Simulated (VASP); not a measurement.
# LiAg3 (Pm-3m) in VASP: single point with r2SCAN

Aim: the single point of LiAg3 with r2SCAN.

Program: VASP 6.6.1. These are calculated values, not measurements. Logs are shortened: lines on timing, memory, paths and dates and some standing lists are left out, and cuts for length are marked.

### Step 1. Starting point

The structure is cubic, space group Pm-3m (No. 221). The conventional cell has a = 4.045 Å, b = 4.045 Å, c = 4.045 Å, α = 90.00°, β = 90.00°, γ = 90.00°. Li (site symmetry m-3m) has 12 Ag at 2.86 Å as nearest neighbours. Around Ag (site symmetry 4/mmm) lie 4 Li at 2.86 Å and 8 Ag at 2.86 Å.

The cell comes from a database or a generator and needn't be the stable form of this composition.

### Step 2. Single point, r2SCAN

POSCAR reads:

```
LiAg3
1.0
    4.0451275400      0.0000000000      0.0000000000
    0.0000000000      4.0451275400      0.0000000000
    0.0000000000      0.0000000000      4.0451275400
Li Ag
1 3
Direct
    0.0000000000      0.0000000000      0.0000000000
    0.0000000000      0.5000000000      0.5000000000
    0.5000000000      0.0000000000      0.5000000000
    0.5000000000      0.5000000000      0.0000000000
```

INCAR.step1 reads:

```
PREC = Accurate ; ENCUT = 520
ISMEAR = -1 ; SIGMA = 0.05
LREAL = False ; LASPH = True
NELM = 100 ; NBANDS = 26
GGA = PE ; ALGO = Normal
EDIFF = 1E-4 ; LWAVE = True
LCHARG = False
```

INCAR.step2 reads:

```
PREC = Accurate ; ENCUT = 520
EDIFF = 1E-6 ; ISMEAR = -1
SIGMA = 0.05 ; LREAL = False
LASPH = True ; NELM = 100
ALGO = Normal ; ISIF = 2
LWAVE = False ; LCHARG = False
METAGGA = R2SCAN ; LMIXTAU = True
NBANDS = 26 ; ISTART = 1
```

KPOINTS reads:

```
regular mesh
0
Gamma
  4 4 4
```

Potentials or basis: VASP PAW PBE potentials, release 64 (Li_sv, Ag).

On the command line:

```bash
$ cat potpaw_PBE.64/Li_sv/POTCAR potpaw_PBE.64/Ag/POTCAR > POTCAR
$ cp INCAR.step1 INCAR
$ mpirun -np 1 vasp_std > vasp.out
$ cp INCAR.step2 INCAR
$ mpirun -np 1 vasp_std > vasp.out
```

OUTCAR:

```text
PREC = Accurate
   ENCUT = 520
   EDIFF = 1E-6
   ISMEAR = -1
   LREAL = False
   LASPH = True
   NELM = 100
   ISIF = 2
   METAGGA = R2SCAN
   ISTART = 1

 ion  position               nearest neighbor table
   1  0.000  0.000  0.000-   2 2.86   3 2.86   4 2.86   2 2.86   3 2.86   2 2.86   4 2.86   2 2.86
                             3 2.86   4 2.86   3 2.86   4 2.86
   2  0.000  0.500  0.500-   1 2.86   3 2.86   4 2.86   1 2.86   4 2.86   1 2.86   3 2.86   1 2.86
                             3 2.86   4 2.86   4 2.86   3 2.86
   3  0.500  0.000  0.500-   1 2.86   2 2.86   4 2.86   1 2.86   4 2.86   2 2.86   4 2.86   4 2.86
                             1 2.86   2 2.86   1 2.86   2 2.86
   4  0.500  0.500  0.000-   1 2.86   2 2.86   3 2.86   2 2.86   3 2.86   1 2.86   3 2.86   3 2.86
                             1 2.86   2 2.86   2 2.86   1 2.86

  LATTYP: Found a simple cubic cell.
 ALAT       =     4.0451275400

  Lattice vectors:

 A1 = (   4.0451275400,   0.0000000000,   0.0000000000)
 A2 = (   0.0000000000,   4.0451275400,   0.0000000000)
 A3 = (   0.0000000000,   0.0000000000,   4.0451275400)

Analysis of symmetry for initial positions (statically):
=====================================================================
 Subroutine PRICEL returns:
 Original cell was already a primitive cell.

 Routine SETGRP: Setting up the symmetry group for a
 simple cubic supercell.

 Subroutine GETGRP returns: Found 48 space group operations
 (whereof 48 operations were pure point group operations)
 out of a pool of 48 trial point group operations.

The static configuration has the point symmetry O_h .

Analysis of symmetry for dynamics (positions and initial velocities):
=====================================================================
 Subroutine PRICEL returns:
 Original cell was already a primitive cell.

 Routine SETGRP: Setting up the symmetry group for a
 simple cubic supercell.

 Subroutine GETGRP returns: Found 48 space group operations
 (whereof 48 operations were pure point group operations)
 out of a pool of 48 trial point group operations.

The dynamic configuration has the point symmetry O_h .

 Subroutine INISYM returns: Found 48 space group operations
 (whereof 48 operations are pure point group operations),
 and found     1 'primitive' translations

----------------------------------------------------------------------------------------

                                     Primitive cell

  volume of cell :      66.1907

  direct lattice vectors                    reciprocal lattice vectors
[... 76 lines left out ...]
   EDIFF  = 0.1E-05   stopping-criterion for ELM
   LREAL  =      F    real-space projection
   EDIFFG = 0.1E-04   stopping-criterion for IOM
   NSW    =      0    number of steps for IOM
   IBRION =     -1    ionic relax: 0-MD 1-quasi-New 2-CG
   NFREE  =      0    steps in history (QN), initial steepest desc. (CG)
   ISIF   =      2    stress and relaxation
   ISYM   =      2    0-nonsym 1-usesym 2-fastsym
   POTIM  = 0.5000    time-step for ionic-motion
   TEBEG  =    0.0;   TEEND  =   0.0 temperature during run
   PSTRESS=    0.0 pullay stress
   NELECT =      36.0000    total number of electrons
   NUPDOWN=      -1.0000    fix difference up-down
   EMIN   =  10.00;   EMAX   =-10.00  energy-range for DOS
   EFERMI =   0.00;   METHOD = LEGACY
   ISMEAR =    -1;   SIGMA  =   0.05  broadening in eV -4-tet -1-fermi 0-gaus
   EFERMI_NEDOS =   21; number of points for ismear=-14 and -15
   IALGO  =     38    algorithm
   IMIX   =      4    mixing-type and parameters
     AMIX     =   0.40;   BMIX     =  1.00
     AMIX_MAG =   1.60;   BMIX_MAG =  1.00
  volume/ion in A,a.u.               =      16.55       111.67
  Fermi-wavevector in a.u.,A,eV,Ry     =   1.336319  2.525277 24.296579  1.785748
  Thomas-Fermi vector in A             =   2.464955
   LORBIT       =      0    0 simple, 1 ext, 2 COOP (PROOUT), +10 PAW based schemes
   METAGGA = R2SCAN    functional components
   LHFCALC =     F    Hartree Fock is set to
   AEXX    =    0.0000 exact exchange contribution
   IVDW    =     0    specifies the selected vdW correction
   LEPSILON=     F    determine dielectric tensor
   LRPA    =     F    only Hartree local field effects (RPA)
 non-spin polarized calculation
  energy-cutoff  :      520.00
  volume of cell :       66.19
 maximum number of plane-waves:      1803
   NGX = 15   NGY = 15   NGZ = 15

 number of electron      35.9999964 magnetization

 Free energy of the ion-electron system (eV)
  ---------------------------------------------------
  ext. energy  EPLUGINS =         0.00000000
  ---------------------------------------------------
  free energy    TOTEN  =       -66.86456908 eV

  energy without entropy =      -66.85370541  energy(sigma->0) =      -66.85913724

 E-fermi :   6.9144     XC(G=0): -11.9543

 val. band max:        6.8295646693   @ k =   0.5000   0.5000   0.0000
 cond. band min:       7.0193776785   @ k =   0.2500   0.2500   0.0000
 fundamental gap:      0.1898130093
 Fermi energy:         6.9144408241

 k-point     1 :       0.0000    0.0000    0.0000
  band No.  band energies     occupation
      1     -40.8269      2.00000
      2      -0.6530      2.00000
      3       0.2070      2.00000
      4       0.5313      2.00000
      5       0.5313      2.00000
      6       0.5313      2.00000
[... 279 lines left out ...]
     25      23.1835      0.00000
     26      23.1835      0.00000

------------------------ aborting loop because EDIFF is reached ----------------------------------------

  FORCE on cell =-STRESS in cart. coord.  units (eV):
  Direction    XX          YY          ZZ          XY          YZ          ZX
  --------------------------------------------------------------------------------------
  -------------------------------------------------------------------------------------
  Total       -0.2356483     -0.2356483     -0.2356483     -0.0000000     -0.0000000      0.0000000
  in kB       -5.7039838     -5.7039838     -5.7039838     -0.0000000     -0.0000000      0.0000000
  external PRESSURE =      -5.7039838 kB  Pullay stress =       0.0000000 kB

 VOLUME and BASIS-vectors are now :
 -----------------------------------------------------------------------------
  energy-cutoff  :      520.00
  volume of cell :       66.19
      direct lattice vectors                 reciprocal lattice vectors
     4.045127540  0.000000000  0.000000000     0.247210994  0.000000000  0.000000000
     0.000000000  4.045127540  0.000000000     0.000000000  0.247210994  0.000000000
     0.000000000  0.000000000  4.045127540     0.000000000  0.000000000  0.247210994

 POSITION                                       TOTAL-FORCE (eV/Angst)
 -----------------------------------------------------------------------------------
      0.00000      0.00000      0.00000         0.000000      0.000000      0.000000
      0.00000      2.02256      2.02256         0.000000      0.000000      0.000000
      2.02256      0.00000      2.02256         0.000000      0.000000      0.000000
      2.02256      2.02256      0.00000         0.000000      0.000000      0.000000
 -----------------------------------------------------------------------------------
    total drift:                                0.000000      0.000000     -0.000000

  FREE ENERGIE OF THE ION-ELECTRON SYSTEM (eV)
  ---------------------------------------------------
  free  energy   TOTEN  =       -66.8645690763 eV

  energy  without entropy=      -66.8537054115  energy(sigma->0) =      -66.85913724
```

OUTCAR.step1:

```text
PREC = Accurate
   ENCUT = 520
   ISMEAR = -1
   LREAL = False
   LASPH = True
   NELM = 100
[... 504 lines left out ...]
      0.00000      2.02256      2.02256         0.000000      0.000000      0.000000
      2.02256      0.00000      2.02256         0.000000      0.000000      0.000000
      2.02256      2.02256      0.00000         0.000000      0.000000      0.000000
 -----------------------------------------------------------------------------------
    total drift:                                0.000000      0.000000     -0.000000

  FREE ENERGIE OF THE ION-ELECTRON SYSTEM (eV)
  ---------------------------------------------------
  free  energy   TOTEN  =       -10.5613995790 eV

  energy  without entropy=      -10.5497170665  energy(sigma->0) =      -10.55555832
```

OSZICAR.step1:

```text
N       E                     dE             d eps       ncg     rms          rms(c)
DAV:   1     0.220759163456E+03    0.22076E+03   -0.17532E+04   520   0.138E+03
DAV:   2    -0.621449805200E+01   -0.22697E+03   -0.21485E+03   548   0.309E+02
DAV:   3    -0.117909053285E+02   -0.55764E+01   -0.55092E+01   738   0.506E+01
DAV:   4    -0.118957466961E+02   -0.10484E+00   -0.10463E+00   678   0.544E+00
DAV:   5    -0.118967705359E+02   -0.10238E-02   -0.10235E-02   648   0.457E-01    0.849E+00
DAV:   6    -0.106072232920E+02    0.12895E+01   -0.41787E+00   606   0.175E+01    0.528E+00
DAV:   7    -0.105787747212E+02    0.28449E-01   -0.72613E-02   576   0.175E+00    0.301E+00
DAV:   8    -0.105614057117E+02    0.17369E-01   -0.68257E-03   622   0.503E-01    0.789E-02
DAV:   9    -0.105613995790E+02    0.61326E-05   -0.56753E-04   594   0.153E-01
   1 F= -.10561400E+02 E0= -.10555558E+02  d E =-.116825E-01
```

Wall time 1.8 min (1 thread of Intel Xeon Platinum 8259CL at 2.50GHz (Skylake/Cascade Lake), shared host); peak memory 0.17 GiB.

What came out:

```
Free energy            : -66.8646 eV
Band gap on the k mesh : none (metal or under the smearing width)
```

Caveat: the k mesh is coarse (spacing up to 0.39 Å⁻¹), so the values aren't converged; the cutoff is under 1.25 times the usual one of these potentials, so pressure, stress and relaxed cells hold a basis-set (Pulay) error; the PAW data sets were made with another functional, which shifts forces and pressure a little.
